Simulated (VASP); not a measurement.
# LuSb2 (C222) in VASP: notebook

One crystal, LuSb2, is run at these levels: PBE; tasks: band structure.

All numbers are computed with VASP 6.6.1; they aren't measurements. Logs are shortened: lines on timing, memory, paths and dates and some standing lists are left out, and cuts for length are marked.

### 1 The crystal as given

It takes space group C222 (No. 21, orthorhombic). Conventional cell: a = 3.286 Å, b = 6.310 Å, c = 8.629 Å, α = 90.00°, β = 90.00°, γ = 90.00°. Lu (site symmetry 222) has 4 Sb at 3.06 Å and 2 Lu at 3.29 Å as nearest neighbours. Sb (site symmetry 2) is surrounded by 2 Lu at 3.06 Å and 2 Sb at 3.29 Å.

The cell comes from a database or a generator and needn't be the stable form of this composition.

### 2 Band structure, PBE

Input file POSCAR:

```
LuSb2
1.0
    1.6428930000     -3.1550470000      0.0000000000
    1.6428930000      3.1550470000      0.0000000000
    0.0000000000      0.0000000000      8.6287830000
Lu Sb
1 2
Direct
    0.0000000000      0.0000000000      0.0000000000
    0.0000000000      0.5000000000      0.2885730000
    0.5000000000      0.0000000000      0.7114270000
```

Input file INCAR.step1:

```
PREC = Accurate
ENCUT = 600
EDIFF = 1E-7
ISMEAR = -1
SIGMA = 0.05
LREAL = False
LASPH = True
NELM = 60
ALGO = Fast
ISIF = 2
LWAVE = False
LCHARG = True
GGA = PE
NBANDS = 24
```

Input file KPOINTS.step1:

```
regular mesh
0
Gamma
  9 9 3
```

Input file INCAR.step2:

```
PREC = Accurate
ENCUT = 600
EDIFF = 1E-7
ISMEAR = 0
SIGMA = 0.05
LREAL = False
LASPH = True
NELM = 60
ALGO = Fast
ISIF = 2
LWAVE = False
LCHARG = False
GGA = PE
NBANDS = 24
ICHARG = 11
```

Input file KPOINTS.step2:

```
path GXSRAZGYX1A1TY,ZT
15
line-mode
reciprocal
 0.0000000000  0.0000000000  0.0000000000  G
 0.3177870759  0.3177870759  0.0000000000  X

 0.3177870759  0.3177870759  0.0000000000  X
 0.0000000000  0.5000000000  0.0000000000  S

 0.0000000000  0.5000000000  0.0000000000  S
 0.0000000000  0.5000000000  0.5000000000  R

 0.0000000000  0.5000000000  0.5000000000  R
 0.3177870759  0.3177870759  0.5000000000  A

 0.3177870759  0.3177870759  0.5000000000  A
 0.0000000000  0.0000000000  0.5000000000  Z

 0.0000000000  0.0000000000  0.5000000000  Z
 0.0000000000  0.0000000000  0.0000000000  G

 0.0000000000  0.0000000000  0.0000000000  G
-0.5000000000  0.5000000000  0.0000000000  Y

-0.5000000000  0.5000000000  0.0000000000  Y
-0.3177870759  0.6822129241  0.0000000000  X1

-0.3177870759  0.6822129241  0.0000000000  X1
-0.3177870759  0.6822129241  0.5000000000  A1

-0.3177870759  0.6822129241  0.5000000000  A1
-0.5000000000  0.5000000000  0.5000000000  T

-0.5000000000  0.5000000000  0.5000000000  T
-0.5000000000  0.5000000000  0.0000000000  Y

 0.0000000000  0.0000000000  0.5000000000  Z
-0.5000000000  0.5000000000  0.5000000000  T
```

Potentials or basis: VASP PAW PBE potentials, release 64 (Lu, Sb).

Started as:

```bash
$ cat potpaw_PBE.64/Lu/POTCAR potpaw_PBE.64/Sb/POTCAR > POTCAR
$ cp INCAR.step1 INCAR
$ cp KPOINTS.step1 KPOINTS
$ mpirun -np 1 vasp_std > vasp.out
$ cp INCAR.step2 INCAR
$ cp KPOINTS.step2 KPOINTS
$ mpirun -np 1 vasp_std > vasp.out
```

OUTCAR:

```text
PREC = Accurate
   ENCUT = 600
   EDIFF = 1E-7
   ISMEAR = 0
   LREAL = False
   LASPH = True
   NELM = 60
   ISIF = 2
   GGA = PE
   ICHARG = 11

 ion  position               nearest neighbor table
   1  0.000  0.000  0.000-   2 3.06   3 3.06   2 3.06   3 3.06
   2  0.000  0.500  0.289-   1 3.06   1 3.06
   3  0.500  0.000  0.711-   1 3.06   1 3.06

  LATTYP: Found a base centered orthorhombic cell.
 ALAT       =     3.2857860000
 B/A-ratio  =     1.9204214760
 C/A-ratio  =     2.6260940305

  Lattice vectors:

 A1 = (   1.6428930000,  -3.1550470000,   0.0000000000)
 A2 = (   1.6428930000,   3.1550470000,   0.0000000000)
 A3 = (   0.0000000000,   0.0000000000,   8.6287830000)

Analysis of symmetry for initial positions (statically):
=====================================================================
 Subroutine PRICEL returns:
 Original cell was already a primitive cell.

 Routine SETGRP: Setting up the symmetry group for a
 base centered orthorhombic supercell.

 Subroutine GETGRP returns: Found  4 space group operations
 (whereof  4 operations were pure point group operations)
 out of a pool of  8 trial point group operations.

The static configuration has the point symmetry D_2 .

Analysis of symmetry for dynamics (positions and initial velocities):
=====================================================================
 Subroutine PRICEL returns:
 Original cell was already a primitive cell.

 Routine SETGRP: Setting up the symmetry group for a
 base centered orthorhombic supercell.

 Subroutine GETGRP returns: Found  4 space group operations
 (whereof  4 operations were pure point group operations)
 out of a pool of  8 trial point group operations.

The dynamic configuration has the point symmetry D_2 .

 Subroutine INISYM returns: Found  4 space group operations
 (whereof  4 operations are pure point group operations),
 and found     1 'primitive' translations

----------------------------------------------------------------------------------------

                                     Primitive cell

  volume of cell :      89.4529

  direct lattice vectors                    reciprocal lattice vectors
     1.642893000 -3.155047000  0.000000000     0.304341184 -0.158476245  0.000000000
     1.642893000  3.155047000  0.000000000     0.304341184  0.158476245  0.000000000
     0.000000000  0.000000000  8.628783000     0.000000000  0.000000000  0.115891198

  length of vectors
     3.557164458  3.557164458  8.628783000     0.343130115  0.343130115  0.115891198

  position of ions in fractional coordinates (direct lattice)
     0.000000000  0.000000000  0.000000000
     0.000000000  0.500000000  0.288573000
     0.500000000  0.000000000  0.711427000

  ion indices of the primitive-cell ions
   primitive index   ion index
                 1           1
                 2           2
                 3           3

----------------------------------------------------------------------------------------

 KPOINTS: path GXSRAZGYX1A1TY,ZT

Interpolating k-points between supplied coordinates.

 Line segments in fractional coordinates (reciprocal lattice):
    0.000000  0.000000  0.000000  ...  0.317787  0.317787  0.000000
    0.317787  0.317787  0.000000  ...  0.000000  0.500000  0.000000
    0.000000  0.500000  0.000000  ...  0.000000  0.500000  0.500000
    0.000000  0.500000  0.500000  ...  0.317787  0.317787  0.500000
    0.317787  0.317787  0.500000  ...  0.000000  0.000000  0.500000
    0.000000  0.000000  0.500000  ...  0.000000  0.000000  0.000000
    0.000000  0.000000  0.000000  ... -0.500000  0.500000  0.000000
   -0.500000  0.500000  0.000000  ... -0.317787  0.682213  0.000000
   -0.317787  0.682213  0.000000  ... -0.317787  0.682213  0.500000
   -0.317787  0.682213  0.500000  ... -0.500000  0.500000  0.500000
   -0.500000  0.500000  0.500000  ... -0.500000  0.500000  0.000000
    0.000000  0.000000  0.500000  ... -0.500000  0.500000  0.500000

 Generated    15 points on each line segment, for a total of    180 k-points:

 Following reciprocal coordinates:
            Coordinates               Weight
  0.000000  0.000000  0.000000      0.005556
  0.022699  0.022699  0.000000      0.005556
  0.045398  0.045398  0.000000      0.005556
  0.068097  0.068097  0.000000      0.005556
  0.090796  0.090796  0.000000      0.005556
  0.113495  0.113495  0.000000      0.005556
[... 16 lines left out ...]
  0.158894  0.408894  0.000000      0.005556
  0.136194  0.421909  0.000000      0.005556
 [... further k-points ...]
   k-points           NKPTS =    180   k-points in BZ     NKDIM =    180   number of bands    NBANDS=     24
   number of dos      NEDOS =    301   number of ions     NIONS =      3
   total plane-waves  NPLWV =  54880
   dimension x,y,z NGX =    28 NGY =   28 NGZ =   70
   dimension x,y,z NGXF=    56 NGYF=   56 NGZF=  140
   ions per type =               1   2
   NGX,Y,Z   is equivalent  to a cutoff of  13.09, 13.09, 13.49 a.u.
   NGXF,Y,Z  is equivalent  to a cutoff of  26.17, 26.17, 26.97 a.u.
 SYSTEM =  unknown system
   PREC   = accura    normal or accurate (medium, high low for compatibility)
   ISTART =      0    job   : 0-new  1-cont  2-samecut
   ICHARG =     11    charge: 1-file 2-atom 10-const
   ISPIN  =      1    spin polarized calculation?
   LNONCOLLINEAR =      F non collinear calculations
   LSORBIT =      F    spin-orbit coupling
   LASPH  =      T    aspherical Exc in radial PAW
   ENCUT  =  600.0 eV  44.10 Ry    6.64 a.u.   7.10  7.10 17.23*2*pi/ulx,y,z
   NELM   =     60;   NELMIN=  2; NELMDL=  0     # of ELM steps
   EDIFF  = 0.1E-06   stopping-criterion for ELM
   LREAL  =      F    real-space projection
   EDIFFG = 0.1E-05   stopping-criterion for IOM
   NSW    =      0    number of steps for IOM
   IBRION =     -1    ionic relax: 0-MD 1-quasi-New 2-CG
   NFREE  =      0    steps in history (QN), initial steepest desc. (CG)
   ISIF   =      2    stress and relaxation
   ISYM   =      2    0-nonsym 1-usesym 2-fastsym
   POTIM  = 0.5000    time-step for ionic-motion
   TEBEG  =    0.0;   TEEND  =   0.0 temperature during run
   PSTRESS=    0.0 pullay stress
   NELECT =      35.0000    total number of electrons
   NUPDOWN=      -1.0000    fix difference up-down
   EMIN   =  10.00;   EMAX   =-10.00  energy-range for DOS
   EFERMI =   0.00;   METHOD = LEGACY
   ISMEAR =     0;   SIGMA  =   0.05  broadening in eV -4-tet -1-fermi 0-gaus
   EFERMI_NEDOS =   21; number of points for ismear=-14 and -15
   IALGO  =     68    algorithm
   IMIX   =      4    mixing-type and parameters
     AMIX     =   0.40;   BMIX     =  1.00
     AMIX_MAG =   1.60;   BMIX_MAG =  1.00
  volume/ion in A,a.u.               =      29.82       201.22
  Fermi-wavevector in a.u.,A,eV,Ry     =   1.197382  2.262723 19.506986  1.433723
  Thomas-Fermi vector in A             =   2.333298
   LORBIT       =      0    0 simple, 1 ext, 2 COOP (PROOUT), +10 PAW based schemes
   GGA     = PE    functional components
   LHFCALC =     F    Hartree Fock is set to
   AEXX    =    0.0000 exact exchange contribution
   IVDW    =     0    specifies the selected vdW correction
   LEPSILON=     F    determine dielectric tensor
   LRPA    =     F    only Hartree local field effects (RPA)
 non-spin polarized calculation
 RMM-DIIS sequential band-by-band and
 Gauss-broadening in eV      SIGMA  =   0.05
  energy-cutoff  :      600.00
  volume of cell :       89.45
 maximum number of plane-waves:      3026

 number of electron      35.0000000 magnetization

 Free energy of the ion-electron system (eV)
  ---------------------------------------------------
  ext. energy  EPLUGINS =         0.00000000
  ---------------------------------------------------
  free energy    TOTEN  =       -15.16949521 eV

  energy without entropy =      -15.16862344  energy(sigma->0) =      -15.16905933

 E-fermi :   4.8728     XC(G=0):  -9.8895

 val. band max:        4.8686486005   @ k =  -0.2500   0.2500   0.0000
 cond. band min:       4.8806148289   @ k =   0.1135   0.4349   0.5000
 fundamental gap:      0.0119662284
 Fermi energy:         4.8728172307

 k-point     1 :       0.0000    0.0000    0.0000
  band No.  band energies     occupation
      1     -51.0200      2.00000
      2     -21.7603      2.00000
      3     -21.5404      2.00000
      4     -21.4692      2.00000
      5      -5.8567      2.00000
      6      -5.1149      2.00000
[... 16 lines left out ...]
     23      10.0613      0.00000
     24      10.3110      0.00000

 k-point     2 :       0.0227    0.0227    0.0000
  band No.  band energies     occupation
      1     -51.0195      2.00000
      2     -21.7590      2.00000
      3     -21.5411      2.00000
      4     -21.4783      2.00000
      5      -5.8282      2.00000
      6      -5.0892      2.00000
[... 16 lines left out ...]
     23      10.0630      0.00000
     24      10.2715      0.00000

 k-point     3 :       0.0454    0.0454    0.0000
  band No.  band energies     occupation
      1     -51.0182      2.00000
      2     -21.7554      2.00000
      3     -21.5430      2.00000
      4     -21.5048      2.00000
      5      -5.7427      2.00000
      6      -5.0123      2.00000
[... 16 lines left out ...]
     23      10.0582      0.00000
     24      10.1780      0.00000
[... 514 lines left out ...]
 k-point    23 :       0.1589    0.4089    0.0000
  band No.  band energies     occupation
      1     -50.9941      2.00000
      2     -21.9150      2.00000
      3     -21.6833      2.00000
      4     -21.6572      2.00000
      5      -2.4992      2.00000
      6      -2.4808      2.00000
[... 16 lines left out ...]
     23       9.4642      0.00000
     24      10.3563      0.00000

 k-point    24 :       0.1362    0.4219    0.0000
  band No.  band energies     occupation
      1     -50.9941      2.00000
      2     -21.9215      2.00000
      3     -21.6836      2.00000
      4     -21.6482      2.00000
      5      -2.5322      2.00000
      6      -2.5113      2.00000
[... 16 lines left out ...]
     23       9.5676      0.00000
     24      10.2949      0.00000

 [... further k-points ...]

------------------------ aborting loop because EDIFF is reached ----------------------------------------

  FORCE on cell =-STRESS in cart. coord.  units (eV):
  Direction    XX          YY          ZZ          XY          YZ          ZX
  --------------------------------------------------------------------------------------
  -------------------------------------------------------------------------------------
  Total       -4.1492187      4.1882657      6.7896297      0.0000000      0.0000000      0.0000000
  in kB      -74.3159884     75.0153521    121.6079632      0.0000000      0.0000000      0.0000000
  external PRESSURE =      40.7691089 kB  Pullay stress =       0.0000000 kB

 VOLUME and BASIS-vectors are now :
 -----------------------------------------------------------------------------
  energy-cutoff  :      600.00
  volume of cell :       89.45
      direct lattice vectors                 reciprocal lattice vectors
     1.642893000 -3.155047000  0.000000000     0.304341184 -0.158476245  0.000000000
     1.642893000  3.155047000  0.000000000     0.304341184  0.158476245  0.000000000
     0.000000000  0.000000000  8.628783000     0.000000000  0.000000000  0.115891198

 POSITION                                       TOTAL-FORCE (eV/Angst)
 -----------------------------------------------------------------------------------
      0.00000      0.00000      0.00000         0.000000      0.000000     -0.000000
      0.82145      1.57752      2.49003        -0.000000     -0.000000      0.196999
      0.82145     -1.57752      6.13875         0.000000     -0.000000     -0.196999
 -----------------------------------------------------------------------------------
    total drift:                                0.000000      0.000000     -0.000000

  FREE ENERGIE OF THE ION-ELECTRON SYSTEM (eV)
  ---------------------------------------------------
  free  energy   TOTEN  =       -15.1694952132 eV

  energy  without entropy=      -15.1686234428  energy(sigma->0) =      -15.16905933
```

It took 8.7 min on 1 thread of Intel Xeon 6975P-C (Granite Rapids), shared host; peak memory 0.59 GiB.

Results:

| Property | Result |
| --- | --- |
| Band gap along the path | none (metal or under the smearing width) |

Levels at the corners of the path, in eV from the Fermi level:
```csv
point,band 14,band 15,band 16,band 17,band 18,band 19,band 20,band 21,band 22,band 23
Γ,-4.86,-1.12,-0.89,1.68,2.29,3.06,3.15,4.82,4.85,4.91
X,-3.33,-3.03,-2.76,-2.08,-1.13,-0.50,1.84,2.10,3.00,3.51
X,-3.33,-3.03,-2.76,-2.08,-1.13,-0.50,1.84,2.10,3.00,3.51
S,-4.18,-4.09,-1.71,-0.84,0.34,0.70,1.75,2.27,3.35,4.17
S,-4.18,-4.09,-1.71,-0.84,0.34,0.70,1.75,2.27,3.35,4.17
R,-4.28,-4.10,-1.32,-1.09,0.58,0.71,1.76,2.02,3.40,3.41
R,-4.28,-4.10,-1.32,-1.09,0.58,0.71,1.76,2.02,3.40,3.41
A,-3.23,-3.16,-2.51,-2.44,-0.90,-0.58,1.45,1.80,3.89,4.12
A,-3.23,-3.16,-2.51,-2.44,-0.90,-0.58,1.45,1.80,3.89,4.12
Z,-4.20,-3.18,0.40,1.69,2.21,3.12,3.21,4.58,5.13,5.27
Z,-4.20,-3.18,0.40,1.69,2.21,3.12,3.21,4.58,5.13,5.26
Γ,-4.86,-1.12,-0.89,1.68,2.29,3.06,3.15,4.82,4.85,4.91
Γ,-4.86,-1.12,-0.89,1.68,2.29,3.06,3.15,4.82,4.85,4.91
Y,-4.78,-3.71,-1.90,-1.01,-0.93,1.83,3.31,3.49,3.84,4.50
Y,-4.78,-3.71,-1.90,-1.01,-0.93,1.83,3.31,3.49,3.84,4.50
X1,-3.33,-3.03,-2.76,-2.08,-1.13,-0.50,1.84,2.10,3.00,3.51
X1,-3.33,-3.03,-2.76,-2.08,-1.13,-0.50,1.84,2.10,3.00,3.51
A1,-3.23,-3.16,-2.51,-2.44,-0.90,-0.58,1.45,1.80,3.89,4.11
A1,-3.23,-3.16,-2.51,-2.44,-0.90,-0.58,1.45,1.80,3.89,4.11
T,-4.55,-4.09,-2.26,-0.87,-0.57,2.69,2.97,3.55,3.65,4.72
T,-4.55,-4.09,-2.26,-0.87,-0.57,2.69,2.97,3.55,3.65,4.72
Y,-4.78,-3.71,-1.90,-1.01,-0.93,1.83,3.31,3.49,3.84,4.50
Z,-4.20,-3.18,0.40,1.69,2.21,3.12,3.21,4.58,5.13,5.26
T,-4.55,-4.09,-2.26,-0.87,-0.57,2.69,2.97,3.55,3.65,4.72
```

Caveat: the log is that of the step along the path at fixed density, whose energy, stress, charges and moments have no meaning; spin-orbit coupling is left out, which moves the levels of the heavy elements.

### 3 Band structure, PBE

POSCAR is that of step 2.

Changes to INCAR.step1 since step 2:

```diff
@@ -13,2 +13,2 @@
 GGA = PE
-NBANDS = 24
+NBANDS = 16
```

KPOINTS.step1 is that of step 2.

Changes to INCAR.step2 since step 2:

```diff
@@ -13,3 +13,3 @@
 GGA = PE
-NBANDS = 24
+NBANDS = 16
 ICHARG = 11
```

KPOINTS.step2 is that of step 2.

Potentials or basis: VASP PAW PBE potentials, release 64 (Lu_3, Sb), 4f in core.

Started as:

```bash
$ cat potpaw_PBE.64/Lu_3/POTCAR potpaw_PBE.64/Sb/POTCAR > POTCAR
$ cp INCAR.step1 INCAR
$ cp KPOINTS.step1 KPOINTS
$ mpirun -np 1 vasp_std > vasp.out
$ cp INCAR.step2 INCAR
$ cp KPOINTS.step2 KPOINTS
$ mpirun -np 1 vasp_std > vasp.out
```

Run time: 2.8 min. Hardware: 1 thread of Intel Xeon 6975P-C (Granite Rapids), shared host; peak memory 0.46 GiB.

It converged, with:

```
Band gap along the path : none (metal or under the smearing width)
```

Levels at the corners of the path, in eV from the Fermi level:
| point | band 8 | band 9 | band 10 | band 11 | band 12 | band 13 |
| --- | --- | --- | --- | --- | --- | --- |
| Γ | -0.88 | 1.70 | 2.30 | 3.06 | 3.19 | 4.81 |
| X | -2.77 | -2.09 | -1.12 | -0.50 | 1.87 | 2.11 |
| X | -2.77 | -2.09 | -1.12 | -0.50 | 1.87 | 2.11 |
| S | -1.71 | -0.83 | 0.34 | 0.71 | 1.77 | 2.28 |
| S | -1.71 | -0.83 | 0.34 | 0.71 | 1.77 | 2.28 |
| R | -1.31 | -1.08 | 0.57 | 0.71 | 1.77 | 2.05 |
| R | -1.31 | -1.08 | 0.57 | 0.71 | 1.77 | 2.05 |
| A | -2.51 | -2.44 | -0.91 | -0.57 | 1.46 | 1.83 |
| A | -2.51 | -2.44 | -0.91 | -0.57 | 1.46 | 1.83 |
| Z | 0.42 | 1.72 | 2.22 | 3.16 | 3.21 | 4.59 |
| Z | 0.42 | 1.72 | 2.22 | 3.16 | 3.21 | 4.59 |
| Γ | -0.88 | 1.70 | 2.30 | 3.06 | 3.19 | 4.81 |
| Γ | -0.88 | 1.70 | 2.30 | 3.06 | 3.19 | 4.81 |
| Y | -1.90 | -1.00 | -0.93 | 1.84 | 3.29 | 3.52 |
| Y | -1.90 | -1.00 | -0.93 | 1.84 | 3.29 | 3.52 |
| X1 | -2.77 | -2.09 | -1.12 | -0.50 | 1.87 | 2.11 |
| X1 | -2.77 | -2.09 | -1.12 | -0.50 | 1.87 | 2.11 |
| A1 | -2.51 | -2.44 | -0.91 | -0.57 | 1.46 | 1.83 |
| A1 | -2.51 | -2.44 | -0.91 | -0.57 | 1.46 | 1.83 |
| T | -2.25 | -0.86 | -0.55 | 2.70 | 2.96 | 3.59 |
| T | -2.25 | -0.86 | -0.55 | 2.70 | 2.96 | 3.59 |
| Y | -1.90 | -1.00 | -0.93 | 1.84 | 3.29 | 3.52 |
| Z | 0.42 | 1.72 | 2.22 | 3.16 | 3.21 | 4.59 |
| T | -2.25 | -0.86 | -0.55 | 2.70 | 2.96 | 3.59 |

Caveat: the log is that of the step along the path at fixed density, whose energy, stress, charges and moments have no meaning; spin-orbit coupling is left out, which moves the levels of the heavy elements.
